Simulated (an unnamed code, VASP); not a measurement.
## CaF2 in two plane-wave programs

One calculation is typed for both programs; each brings its own data sets and cutoff. How far apart do they land? The cell is a member of a volume series, scaled by 1.015 from a relaxed one, so a pressure remains.

Main program and level: unnamed code; plane waves, with VASP 6.6.1 beside it; single point at LDA and single point at r2SCAN.

**1. The starting structure**

Symmetry: Fm-3m, No. 225, cubic system. Conventional cell: a = 5.363 Å, b = 5.363 Å, c = 5.363 Å, α = 90.00°, β = 90.00°, γ = 90.00°. Nearest to Ca lie 8 F at 2.32 Å. Nearest to F lie 4 Ca at 2.32 Å. Farther neighbours and most contacts between anions are not listed.

Structure file:

```xyz
3
Lattice="0.0000 2.6816 2.6816 2.6816 0.0000 2.6816 2.6816 2.6816 0.0000" Properties=species:S:1:pos:R:3 pbc="T T T"
Ca    2.6816    2.6816    2.6816
F     4.0225    4.0225    4.0225
F     1.3408    1.3408    1.3408
```

**2. VASP: single point, LDA, volume scaled by 1.015**

With cell and atoms fixed, the geometry can't cause a difference; cores, projectors, grids and the points listed under the comparison can.

Lines of VASP's logs that name or quote its potential files are left out.

The input asks for a relaxation, which ended at its first step since no free force or stress exceeded the threshold; so it serves as a single point.

The input, INCAR:

```
SYSTEM = CaF2
PREC = Accurate
ENCUT = 560
EDIFF = 1E-06
NELM = 100
ISMEAR = 0
SIGMA = 0.03
LREAL = .FALSE.
ALGO = Normal
GGA = CA
NBANDS = 18
LORBIT = 11
LWAVE = .FALSE.
LCHARG = .FALSE.
KPAR = 4
IBRION = 2
NSW = 30
ISIF = 4
EDIFFG = -0.01
```

The input, POSCAR:

```
CaF2
1.0
    0.0000000000      2.6816392707      2.6816392707
    2.6816392707      0.0000000000      2.6816392707
    2.6816392707      2.6816392707      0.0000000000
Ca F
1 2
Direct
    0.5000000000      0.5000000000      0.5000000000
    0.7500000000      0.7500000000      0.7500000000
    0.2500000000      0.2500000000      0.2500000000
```

The input, KPOINTS:

```
Automatic mesh
0
Gamma
8 8 8
0 0 0
```

The projector-augmented-wave data sets are Ca_sv and F (LDA family, release 64).

On the command line:

```bash
$ mpirun -np 4 vasp_std
```

Numbers of over 12 decimals in the logs are rounded to 6 here.

The log of the run:

```text
[banner, memory and clock lines left out]
running    4 mpi-ranks, on    1 nodes
 distrk:  each k-point on    1 cores,    4 groups
 distr:  one band on    1 cores,    1 groups

 POSCAR found type information on POSCAR CaF
 POSCAR found :  2 types and       3 ions
 LDA part: xc-table for (Slater(with rela. corr.)+CA(PZ))
 , standard interpolation
 POSCAR, INCAR and KPOINTS ok, starting setup
 FFT: planning ... GRIDC
 FFT: planning ... GRID_SOFT
 FFT: planning ... GRID
 WAVECAR not read
 entering main loop
       N       E                     dE             d eps       ncg     rms          rms(c)
DAV:   1     0.234167507181E+03    0.23417E+03   -0.14400E+04  1044   0.143E+03
DAV:   2    -0.772437252931E+01   -0.24189E+03   -0.23610E+03  1308   0.388E+02
DAV:   3    -0.199931682169E+02   -0.12269E+02   -0.12239E+02  1456   0.894E+01
DAV:   4    -0.202815436296E+02   -0.28838E+00   -0.28808E+00  1572   0.896E+00
DAV:   5    -0.202853491467E+02   -0.38055E-02   -0.38052E-02  1304   0.826E-01    0.770E+00
DAV:   6    -0.190688202947E+02    0.12165E+01   -0.53696E+00  1066   0.164E+01    0.305E+00
DAV:   7    -0.190269978463E+02    0.41822E-01   -0.15825E-01  1234   0.374E+00    0.166E+00
DAV:   8    -0.190068176419E+02    0.20180E-01   -0.30866E-02  1294   0.196E+00    0.167E-01
DAV:   9    -0.190072897896E+02   -0.47215E-03   -0.42434E-03  1474   0.492E-01    0.113E-01
DAV:  10    -0.190074396168E+02   -0.14983E-03   -0.36110E-04  1172   0.165E-01    0.201E-02
DAV:  11    -0.190074445721E+02   -0.49552E-05   -0.22221E-05  1214   0.498E-02    0.908E-03
DAV:  12    -0.190074440421E+02    0.52998E-06   -0.76153E-06  1624   0.259E-02
   1 F= -.19007444E+02 E0= -.19007444E+02  d E =-.190074E+02
 curvature:   0.00 expect dE= 0.000E+00 dE for cont linesearch  0.000E+00
 trial: gam= 0.00000 g(F)=  0.516E-47 g(S)=  0.196E-33 ort = 0.000E+00 (trialstep = 0.100E+01)
 search vector abs. value=  0.100E-09
 reached required accuracy - stopping structural energy minimisation
```

OUTCAR, selected parts (step 2):

```text
ion  position               nearest neighbor table
   1  0.500  0.500  0.500-   3 2.32   3 2.32   3 2.32   2 2.32   3 2.32   2 2.32   2 2.32   2 2.32

  LATTYP: Found a face centered cubic cell.
 ALAT       =     5.3632785414

 Subroutine GETGRP returns: Found 48 space group operations
 (whereof 48 operations were pure point group operations)

The static configuration has the point symmetry O_h .

 Found     29 irreducible k-points:

   k-points           NKPTS =     29   k-points in BZ     NKDIM =     29   number of bands    NBANDS=     18

   dimension x,y,z NGX =    30 NGY =   30 NGZ =   30
   dimension x,y,z NGXF=    60 NGYF=   60 NGZF=   60

   ENCUT  =  560.0 eV  41.16 Ry    6.42 a.u.   7.32  7.32  7.32*2*pi/ulx,y,z

   NELECT =      24.0000    total number of electrons

 k-points in reciprocal lattice and weights: Automatic mesh
   0.00000000  0.00000000  0.00000000       0.002
   0.12500000  0.00000000  0.00000000       0.016
   0.25000000  0.00000000  0.00000000       0.016
   0.37500000  0.00000000  0.00000000       0.016
   0.50000000  0.00000000  0.00000000       0.008
   0.12500000  0.12500000  0.00000000       0.012
   0.25000000  0.12500000  0.00000000       0.047
   0.37500000  0.12500000  0.00000000       0.047
   0.50000000  0.12500000  0.00000000       0.047
[...]
-0.37500000  0.50000000  0.12500000       0.023
  -0.25000000  0.50000000  0.25000000       0.012

 average (electrostatic) potential at core
       1 -45.1231       2 -76.5769       3 -76.5769

 E-fermi :  -0.8933

 k-point     1 :       0.0000    0.0000    0.0000
  band No.  band energies     occupation
    ...
      8      -3.4064      2.00000
      9      -3.4064      2.00000
     10      -1.3220      2.00000
     11      -1.3220      2.00000
     12      -1.3220      2.00000
     13       6.1752      0.00000
     14       8.1791      0.00000
     15       8.1791      0.00000
     16      10.5776      0.00000
     17      10.5776      0.00000
    ...

 k-point     2 :       0.1250    0.0000    0.0000
  band No.  band energies     occupation
    ...
      8      -3.3266      2.00000
      9      -3.2546      2.00000
     10      -1.5241      2.00000
     11      -1.4018      2.00000
     12      -1.4018      2.00000
     13       6.5909      0.00000
     14       8.2188      0.00000
     15       8.2188      0.00000
     16      10.4101      0.00000
     17      10.5298      0.00000
    ...

 k-point     3 :       0.2500    0.0000    0.0000
  band No.  band energies     occupation
    ...
      8      -3.1204      2.00000
      9      -2.8976      2.00000
     10      -1.9435      2.00000
     11      -1.6010      2.00000
     12      -1.6010      2.00000
     13       7.5144      0.00000
     14       8.3116      0.00000
     15       8.3116      0.00000
     16      10.1325      0.00000
     17      10.4150      0.00000
    ...

  Total       -0.3583335     -0.3583335     -0.3583335      0.0000000     -0.0000000      0.0000000
  in kB      -14.8856215    -14.8856215    -14.8856215      0.0000000     -0.0000000      0.0000000
  external PRESSURE =     -14.8856215 kB  Pullay stress =       0.0000000 kB

  energy-cutoff  :      560.00
  volume of cell :       38.57
      direct lattice vectors                 reciprocal lattice vectors
     0.000000000  2.681639271  2.681639271    -0.186453117  0.186453117  0.186453117
     2.681639271  0.000000000  2.681639271     0.186453117 -0.186453117  0.186453117
     2.681639271  2.681639271  0.000000000     0.186453117  0.186453117 -0.186453117

 POSITION                                       TOTAL-FORCE (eV/Angst)
 -----------------------------------------------------------------------------------
      2.68164      2.68164      2.68164        -0.000000     -0.000000     -0.000000
      4.02246      4.02246      4.02246        -0.000000     -0.000000      0.000000
      1.34082      1.34082      1.34082         0.000000      0.000000      0.000000
 -----------------------------------------------------------------------------------
    total drift:                                0.000000     -0.000000      0.000000

  FREE ENERGIE OF THE ION-ELECTRON SYSTEM (eV)
  ---------------------------------------------------
  free  energy   TOTEN  =       -19.0074440421 eV

  energy  without entropy=      -19.0074440421  energy(sigma->0) =      -19.00744404

 reached required accuracy - stopping structural energy minimisation

 total charge
# of ion       s       p       d       tot
------------------------------------------
    1        2.025   5.870   0.251   8.146
    2        1.722   4.373   0.000   6.096
    3        1.722   4.373   0.000   6.096
--------------------------------------------------
tot          5.469  14.617   0.251  20.337

[... 3 further parts left out ...]
```

CONTCAR:

```
CaF2
   1.00000000000000
     0.0000000000000000    2.6816392706999999    2.6816392706999999
     2.6816392706999999    0.0000000000000000    2.6816392706999999
     2.6816392706999999    2.6816392706999999    0.0000000000000000
  Ca              F
     1     2
Direct
     0.5000000000000000    0.5000000000000000    0.5000000000000000
     0.7500000000000000    0.7500000000000000    0.7500000000000000
     0.2500000000000000    0.2500000000000000    0.2500000000000000
```

The run keeps the 48 symmetry operations of its start, so it cannot find a distortion of lower symmetry.

**3. The unnamed code: single point, LDA, volume scaled by 1.015**

The unnamed code runs on its default PAW (the set named soft_2) files.

The same cell, functional (in two slightly different forms), mesh and smearing now go to the unnamed code, which takes its cutoff from its data sets.

The input, input.yaml:

```yaml
crystal:
  lattice:
    - [0.0, 2.68163927, 2.68163927]
    - [2.68163927, 0.0, 2.68163927]
    - [2.68163927, 2.68163927, 0.0]
  atoms:
    - { symbol: Ca, position: [0.5, 0.5, 0.5] }
    - { symbol: F, position: [0.75, 0.75, 0.75] }
    - { symbol: F, position: [0.25, 0.25, 0.25] }
hamiltonian:
  xc: lda
  pseudopotentials: { kind: paw }
kpoints:
  mp_grid: { grid: [8, 8, 8] }
scf:
  occupations: { method: gaussian, width: 0.03 }
  n_extra_bands: 4
output:
  forces: true
  stress: true
  eigenvalues: true
```

On the command line:

```bash
$ dft run input.yaml --threads 2 --pin off --max-ram 4608MiB --backend cpu --events-out ev --progress --plain --runs-dir out
```

The log of the run:

```text
scf.n_extra_bands = 4 over 12 filled bands (N_el = 24.0): the run solves 16 bands
Engine: dft, aarch64-unknown-linux-gnu
Pseudopotentials: kind: paw
Pseudopotential: Ca, paw, valence charge 10, recommended cutoff 420 eV (normal), Ca.paw
Pseudopotential: F, paw, valence charge 7, recommended cutoff 420 eV (normal), F.paw
Functional definition: SPW92
  exchange = slater_x
  correlation = pw_c
Crystal: 3 atoms, lattice volume = 38.568 Å³
Basis set: ecut = 420 eV, 749 PW (Γ)
Bands: 16, of which v1, the nominal top of the filled ones, is band 12 counted from 1 (11 counted from 0)
Symmetry: 48 space group operations
Space group: Fm-3m (ITA 225), of the structure as read, at distance tolerance 3.4e-5 Å
k-points: 29 of 512
Non-local potential: Ca, projectors of the file, l = 0: 3, l = 1: 2, l = 2: 2
Non-local potential: F, projectors of the file, l = 0: 2, l = 1: 2, l = 2: 1
PAW form: soft (Blöchl's): semilocal exchange-correlation on the pseudo side does not see the compensation charge
PAW frozen core: Ca, regenerated for the run's functional, and the local potential with it (the file was generated under x = pbe(κ = 0.804, μ = 0.219515), c = pbe(β = 0.066725))
PAW frozen core: F, regenerated for the run's functional, and the local potential with it (the file was generated under x = pbe(κ = 0.804, μ = 0.219515), c = pbe(β = 0.066725))
PAW one-centre angular grid: Ca, 110 points (default); XC on 64 Gauss nodes
PAW one-centre angular grid: F, 110 points (default); XC on 64 Gauss nodes
Initial density: superposition of atomic densities (neutral atoms: chi_scale 0, normalization atom), corrected by the library's trained network
Initial wavefunctions: pseudopotential atomic-orbital guess
Functional: x = slater, c = lda
SCF iter   1: F=—  HF=-3366.683901 eV  |F-HF|=—  |Δ(HF+E_count)|=         —  Δρ=1.96e-2  dr2=1.05e-1  ethr=1.77e-3  ⟨swp⟩=6.6  Hψ=2839  notcnv=0
preconditioner: auto → none  [insulator: Δε(μ)=6.975 eV  Ē_g=18.271 eV  σ=0.030 eV  W_gap=1.00  n_scr=14 (ndim 8)  ℏωp=28.0 eV  f_vac=0.109  D(μ)=0.00/eV (n_scr^D=0)  ε∞_Penn≈3.4]
SCF iter   2: F=—  HF=-3366.657402 eV  |F-HF|=—  |Δ(HF+E_count)|=   2.65e-2  Δρ=1.04e-2  dr2=1.97e-2  ethr=4.38e-4  ⟨swp⟩=2.0  Hψ=1101  notcnv=0
SCF iter   3: F=—  HF=-3366.651075 eV  |F-HF|=—  |Δ(HF+E_count)|=   6.33e-3  Δρ=2.01e-3  dr2=7.95e-4  ethr=8.19e-5  ⟨swp⟩=2.0  Hψ=787  notcnv=0
SCF iter   4: F=—  HF=-3366.650830 eV  |F-HF|=—  |Δ(HF+E_count)|=   2.45e-4  Δρ=4.76e-4  dr2=2.37e-5  ethr=3.31e-6  ⟨swp⟩=2.1  Hψ=777  notcnv=0
SCF iter   5: F=—  HF=-3366.650821 eV  |F-HF|=—  |Δ(HF+E_count)|=   9.17e-6  Δρ=3.29e-5  dr2=1.62e-7  ethr=9.87e-8  ⟨swp⟩=2.1  Hψ=654  notcnv=0
SCF iter   6: F=-3366.650821 eV  HF=-3366.650821 eV  |F-HF|=3.26e-9  |Δ(HF+E_count)|=   8.41e-9  Δρ=3.79e-6  dr2=3.78e-9  ethr=4.17e-10  ⟨swp⟩=5.0  Hψ=2085  notcnv=0
SCF 1 converged in 6 iterations: F = -3366.650821 eV  dr2 = 3.78e-9
  greatest PAW one-centre occupation: 0.996 electrons in one spin orbital (limit 2), on the Ca atom at site 0 (counted from 0), in its partial waves of l = 0
SCF converged after 6 iterations
Free energy (F): -3366.650821 eV
Harris-Foulkes:  -3366.650821 eV  (|F-HF|=3.26e-9)
Internal energy: -3366.650821 eV  (E = F + TS)
E sigma→0 (E₀):  -3366.650821 eV
Fermi energy:    7.062393 eV
--- Per-component energies (eV) ---
  E_band       = -179.354123
  E_kinetic    = 690.979232
  E_local      = -1742.713467  (includes V_loc(G=0)·N_el)
  E_nonlocal   = 218.317122
  E_hartree    = 614.471166
  E_xc         = -293.246506
  E_vxc        = -374.623438  (∫ρ·V_xc dr)
  E_paw        = -1191.516015  (= ΣΔE_a)
  E_vpaw       = -200.257970  (= ΣTr[D̂ρ^β])
  E_aug_tail   = 0.004033  (compensation charges beyond the density's cutoff)
  E_ewald      = -1663.456055
  E_core_change = 0.509669  (= ΣΔE_core)
  E_smearing   = -0.000000  (= −TS)
  E_closure    = -0.000000  (closes the sum)
  Σ components = -3366.650821   (vs F -3366.650821, Δ=0.00e0)
--- Forces (eV/Å), atoms counted from 1 ---
  atom   1  Ca     0.00000000     0.00000000    -0.00000000
  atom   2  F     -0.00000000     0.00000000     0.00000000
  atom   3  F     -0.00000000     0.00000000    -0.00000000
  max |Σ_I F_I| component: 1.62e-17 eV/Å
--- Stress (GPa, compression-positive) ---
       -2.024937      -0.000000      -0.000000
        0.000000      -2.024937       0.000000
        0.000000       0.000000      -2.024937
  P = ⅓ Tr σ = -2.0249 GPa (-20.249 kbar)
--- Band table (eV; the first three rows and the last of 29) ---
  k-point 0: bands = [... 8 lower, 1.0955, 3.1673, 3.1673, 3.1673, 10.6884, 12.6844, 12.6844, 15.0690]
  k-point 1: bands = [... 8 lower, 1.2446, 2.9672, 3.0886, 3.0886, 11.1031, 12.7235, 12.7235, 14.9021]
  k-point 2: bands = [... 8 lower, 1.5980, 2.5493, 2.8895, 2.8895, 12.0247, 12.8152, 12.8152, 14.6269]
  k-point 28: bands = [... 8 lower, 2.3153, 2.3153, 3.1229, 3.3358, 11.8152, 13.3550, 13.6261, 13.6261]
```

Wall time 1.1 s (2 threads of Arm Neoverse N1, shared host); peak memory 0.27 GiB.

The run ends at a pressure of -2.02 GPa.

**4. Side by side**

Known differences besides the potentials themselves: the two LDA forms differ slightly; the cutoff is 420 eV in the unnamed code and 560 eV in VASP; VASP's log shows a relativistic correction to its local exchange, the unnamed code's none. Total energies have different zeros and are not compared.

The two programs side by side:

```
                                        quantity  unnamed  VASP  difference
                                  pressure (GPa)   -2.02  -1.49       -0.54
pressure without the unnamed code's Pulay correction (GPa)   -2.89  -1.49       -1.40
                          gap on the k mesh (eV)   7.252  7.227      +0.025
```

A gap on the mesh is an upper bound, since the band edges may lie between its points. The unnamed code's pressure holds a Pulay correction of 0.86 GPa; VASP's holds none.

**5. VASP: single point, r2SCAN, volume scaled by 0.985**

With cell and atoms fixed, the geometry can't cause a difference; cores, projectors, grids and the points listed under the comparison can. The cell compared in this pair holds 39.90 Å³, against 38.57 Å³ for the pair before.

The input asks for a relaxation, which ended at its first step since no free force or stress exceeded the threshold; so it serves as a single point.

Edit INCAR of step 2 so:

```diff
@@ -9,3 +9,4 @@
 ALGO = Normal
-GGA = CA
+METAGGA = R2SCAN
+LASPH = .TRUE.
 NBANDS = 18
```

The input, POSCAR:

```
CaF2
1.0
    0.0000000000      2.7120469777      2.7120469777
    2.7120469777      0.0000000000      2.7120469777
    2.7120469777      2.7120469777      0.0000000000
Ca F
1 2
Direct
    0.5000000000      0.5000000000      0.5000000000
    0.7500000000      0.7500000000      0.7500000000
    0.2500000000      0.2500000000      0.2500000000
```

KPOINTS is that of step 2.

The projector-augmented-wave data sets are Ca_sv and F (PBE family, release 64).

On the command line:

```bash
$ mpirun -np 4 vasp_std
```

The log of the run:

```text
[banner, memory and clock lines left out]
running    4 mpi-ranks, on    1 nodes
[...]
|                                                                             |
|               ----> ADVICE to this user running VASP <----                  |
|                                                                             |
|     You enforced a specific xc type in the INCAR file but a different       |
|     [... a line on the potential file left out ...]
|     I HOPE YOU KNOW WHAT YOU ARE DOING!                                     |
|                                                                             |

 LDA part: xc-table for (None), standard interpolation
 POSCAR, INCAR and KPOINTS ok, starting setup
[...]
entering main loop
       N       E                     dE             d eps       ncg     rms          rms(c)
DAV:   1     0.223226793310E+03    0.22323E+03   -0.14707E+04  1044   0.148E+03
DAV:   2    -0.198076547207E+02   -0.24303E+03   -0.23686E+03  1258   0.394E+02
DAV:   3    -0.329408507628E+02   -0.13133E+02   -0.13083E+02  1454   0.947E+01
DAV:   4    -0.337607107679E+02   -0.81986E+00   -0.81870E+00  1580   0.131E+01
[...]
DAV:  12    -0.259478809782E+02    0.39665E-04   -0.18431E-04  1280   0.112E-01    0.620E-03
DAV:  13    -0.259478803636E+02    0.61461E-06   -0.14512E-05  1226   0.302E-02    0.446E-03
DAV:  14    -0.259478798225E+02    0.54105E-06   -0.11275E-06   622   0.849E-03
   1 F= -.25947880E+02 E0= -.25947880E+02  d E =-.259479E+02
[...]
reached required accuracy - stopping structural energy minimisation
```

OUTCAR, selected parts (step 5):

```text
  Total        0.3432391      0.3432391      0.3432391     -0.0000000      0.0000000     -0.0000000
  in kB       13.7843312     13.7843312     13.7843312     -0.0000000      0.0000000     -0.0000000
  external PRESSURE =      13.7843312 kB  Pullay stress =       0.0000000 kB

 POSITION                                       TOTAL-FORCE (eV/Angst)
 -----------------------------------------------------------------------------------
      2.71205      2.71205      2.71205         0.000000     -0.000000      0.000000
      4.06807      4.06807      4.06807         0.000000      0.000000      0.000000
      1.35602      1.35602      1.35602        -0.000000     -0.000000     -0.000000
 -----------------------------------------------------------------------------------
    total drift:                                0.000000     -0.000000      0.000000

  FREE ENERGIE OF THE ION-ELECTRON SYSTEM (eV)
  ---------------------------------------------------
  free  energy   TOTEN  =       -25.9478798225 eV

  energy  without entropy=      -25.9478798225  energy(sigma->0) =      -25.94787982

[... 2 parts as in an earlier step ...]

[... 2 further parts left out ...]
[key lines of the parts left out:]
E-fermi :  -1.1592
```

(Continued in part 2 of 2.)

[Lines on the potential files, build, host, timing and source positions are cut from VASP's logs without a mark.]

[Logs are printed without paths, hosts, clocks, repeated set-up lines and the standing remarks that a program may print on its own settings, such as how far it seeks lower states.]

[Hosts, paths, dates, database ids (printed as entryN), source tags and the programs' standing remarks are cut or masked in the printed files.]
